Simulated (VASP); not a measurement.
# BePd (Pm-3m) in VASP: further runs, part 2 of 2

VASP 6.6.1.

## (3) Single point, PBE

This run uses another cell than the first one, of 12.45 Å³/atom, 1.100 times its volume.

INCAR

```
SYSTEM = BePd
ALGO = Fast
EDIFF = 1E-7
ENCUT = 520
GGA = PE
ISIF = 2
ISMEAR = 0
LASPH = .True.
LCHARG = .False.
LREAL = .False.
LWAVE = .False.
NBANDS = 13
NELM = 60
PREC = Accurate
SIGMA = 0.1
```

KPOINTS

```
k-points
0
Gamma
  14 14 14
  0 0 0
```

POSCAR

```
BePd
1.0
    2.9200678634      0.0000000000      0.0000000000
    0.0000000000      2.9200678634      0.0000000000
    0.0000000000      0.0000000000      2.9200678634
Be Pd
1 1
Direct
    0.0000000000      0.0000000000      0.0000000000
    0.5000000000      0.5000000000      0.5000000000
```

Potentials or basis: VASP PAW PBE potentials, release 64 (Be, Pd).

Started as:

```console
$ cat potpaw_PBE.64/Be/POTCAR potpaw_PBE.64/Pd/POTCAR > POTCAR
$ mpirun -np 1 vasp_std > vasp.out
```

OUTCAR:

```text
SYSTEM = BePd
   EDIFF = 1E-7
   ENCUT = 520
   GGA = PE
   ISIF = 2
   ISMEAR = 0
   LASPH = .True.
   LREAL = .False.
   NELM = 60
   PREC = Accurate

 ion  position               nearest neighbor table
   1  0.000  0.000  0.000-   2 2.53   2 2.53   2 2.53   2 2.53   2 2.53   2 2.53   2 2.53   2 2.53

   2  0.500  0.500  0.500-   1 2.53   1 2.53   1 2.53   1 2.53   1 2.53   1 2.53   1 2.53   1 2.53

  LATTYP: Found a simple cubic cell.
 ALAT       =     2.9200678634

  Lattice vectors:

 A1 = (   2.9200678634,   0.0000000000,   0.0000000000)
 A2 = (   0.0000000000,   2.9200678634,   0.0000000000)
 A3 = (   0.0000000000,   0.0000000000,   2.9200678634)

Analysis of symmetry for initial positions (statically):
=====================================================================
 Subroutine PRICEL returns:
 Original cell was already a primitive cell.

 Routine SETGRP: Setting up the symmetry group for a
 simple cubic supercell.

 Subroutine GETGRP returns: Found 48 space group operations
 (whereof 48 operations were pure point group operations)
 out of a pool of 48 trial point group operations.

The static configuration has the point symmetry O_h .
[... 177 lines left out ...]
      5       6.2259      2.00000
      6       6.2259      2.00000
      7      13.5201      0.00000
      8      13.5201      0.00000
      9      13.5201      0.00000
     10      21.7568      0.00000
     11      21.7568      0.00000
     12      23.2354      0.00000
     13      31.1488      0.00000
[... 354 lines left out ...]
  band No.  band energies     occupation
      1       2.0541      2.00000
      2       3.6756      2.00000
      3       4.4046      2.00000
      4       5.2880      2.00000
      5       5.3253      2.00000
      6       5.9055      2.00000
      7       9.3658      0.00000
      8      14.1401      0.00000
      9      16.8061      0.00000
     10      18.6405      0.00000
     11      22.5153      0.00000
     12      24.8062      0.00000
     13      25.0271      0.00000

 [... further k-points ...]

------------------------ aborting loop because EDIFF is reached ----------------------------------------

  FORCE on cell =-STRESS in cart. coord.  units (eV):
  Direction    XX          YY          ZZ          XY          YZ          ZX
  --------------------------------------------------------------------------------------
  -------------------------------------------------------------------------------------
  Total       -2.0753495     -2.0753495     -2.0753495     -0.0000000     -0.0000000     -0.0000000
  in kB     -133.5435738   -133.5435738   -133.5435738     -0.0000000     -0.0000000     -0.0000000
  external PRESSURE =    -133.5435738 kB  Pullay stress =       0.0000000 kB

 VOLUME and BASIS-vectors are now :
 -----------------------------------------------------------------------------
  energy-cutoff  :      520.00
  volume of cell :       24.90
      direct lattice vectors                 reciprocal lattice vectors
     2.920067863  0.000000000  0.000000000     0.342457794  0.000000000  0.000000000
     0.000000000  2.920067863  0.000000000     0.000000000  0.342457794  0.000000000
     0.000000000  0.000000000  2.920067863     0.000000000  0.000000000  0.342457794

 POSITION                                       TOTAL-FORCE (eV/Angst)
 -----------------------------------------------------------------------------------
      0.00000      0.00000      0.00000         0.000000      0.000000      0.000000
      1.46003      1.46003      1.46003         0.000000      0.000000      0.000000
 -----------------------------------------------------------------------------------
    total drift:                                0.000000     -0.000000     -0.000000

  FREE ENERGIE OF THE ION-ELECTRON SYSTEM (eV)
  ---------------------------------------------------
  free  energy   TOTEN  =       -10.0422779949 eV

  energy  without entropy=      -10.0376434398  energy(sigma->0) =      -10.03996072
```

OSZICAR:

```text
N       E                     dE             d eps       ncg     rms          rms(c)
DAV:   1     0.469783598590E+02    0.46978E+02   -0.61812E+03  3136   0.860E+02
DAV:   2    -0.970857480856E+01   -0.56687E+02   -0.52681E+02  3735   0.179E+02
DAV:   3    -0.107449800089E+02   -0.10364E+01   -0.10337E+01  3765   0.248E+01
DAV:   4    -0.107513817883E+02   -0.64018E-02   -0.64011E-02  3762   0.222E+00
DAV:   5    -0.107515131156E+02   -0.13133E-03   -0.13133E-03  3825   0.320E-01    0.775E+00
RMM:   6    -0.101774197073E+02    0.57409E+00   -0.19367E+00  3152   0.108E+01    0.306E+00
RMM:   7    -0.100530808248E+02    0.12434E+00   -0.17829E-01  3158   0.322E+00    0.133E+00
RMM:   8    -0.100431713235E+02    0.99095E-02   -0.15088E-03  3348   0.298E-01    0.381E-01
RMM:   9    -0.100422738368E+02    0.89749E-03   -0.44900E-04  3632   0.177E-01    0.396E-02
RMM:  10    -0.100422765201E+02   -0.26833E-05   -0.67995E-05  3926   0.568E-02    0.101E-02
RMM:  11    -0.100422779597E+02   -0.14396E-05   -0.17021E-05  3926   0.269E-02    0.748E-03
RMM:  12    -0.100422777339E+02    0.22575E-06   -0.43026E-06  3855   0.149E-02    0.501E-03
RMM:  13    -0.100422779694E+02   -0.23550E-06   -0.13540E-06  3732   0.774E-03    0.925E-04
RMM:  14    -0.100422779949E+02   -0.25490E-07   -0.33072E-07  2790   0.326E-03
   1 F= -.10042278E+02 E0= -.10039961E+02  d E =-.463456E-02
```

stdout:

```text
POSCAR found type information on POSCAR BePd
 POSCAR found :  2 types and       2 ions
 scaLAPACK will be used
 LDA part: xc-table for (Slater+PW92), standard interpolation
 POSCAR, INCAR and KPOINTS ok, starting setup
 FFT: planning ... GRIDC
 FFT: planning ... GRID_SOFT
 FFT: planning ... GRID
 WAVECAR not read
 entering main loop
```

Wall time 11 s (1 thread of Intel Xeon 6975P-C (Granite Rapids), shared host); peak memory 0.17 GiB.

What came out:

```yaml
Free_energy: -10.0423 eV
Pressure: -13.4 GPa
Band_gap_on_the_k_mesh: none (metal or under the smearing width)
```

Levels at points of the mesh, in eV from the Fermi level:
| k point | band 4 | band 5 | band 6 | band 7 | band 8 | band 9 |
| --- | --- | --- | --- | --- | --- | --- |
| (0.00, 0.00, 0.00) | -2.09 | -2.09 | -2.09 | 5.21 | 5.21 | 5.21 |
| (0.50, 0.00, 0.00) | -3.37 | -3.37 | -1.97 | -0.09 | 9.43 | 9.43 |
| (0.50, 0.50, 0.00) | -2.92 | -1.45 | -1.45 | -1.21 | 4.87 | 5.17 |
| (0.50, 0.50, 0.50) | -1.15 | -1.15 | 4.22 | 5.41 | 5.41 | 5.41 |
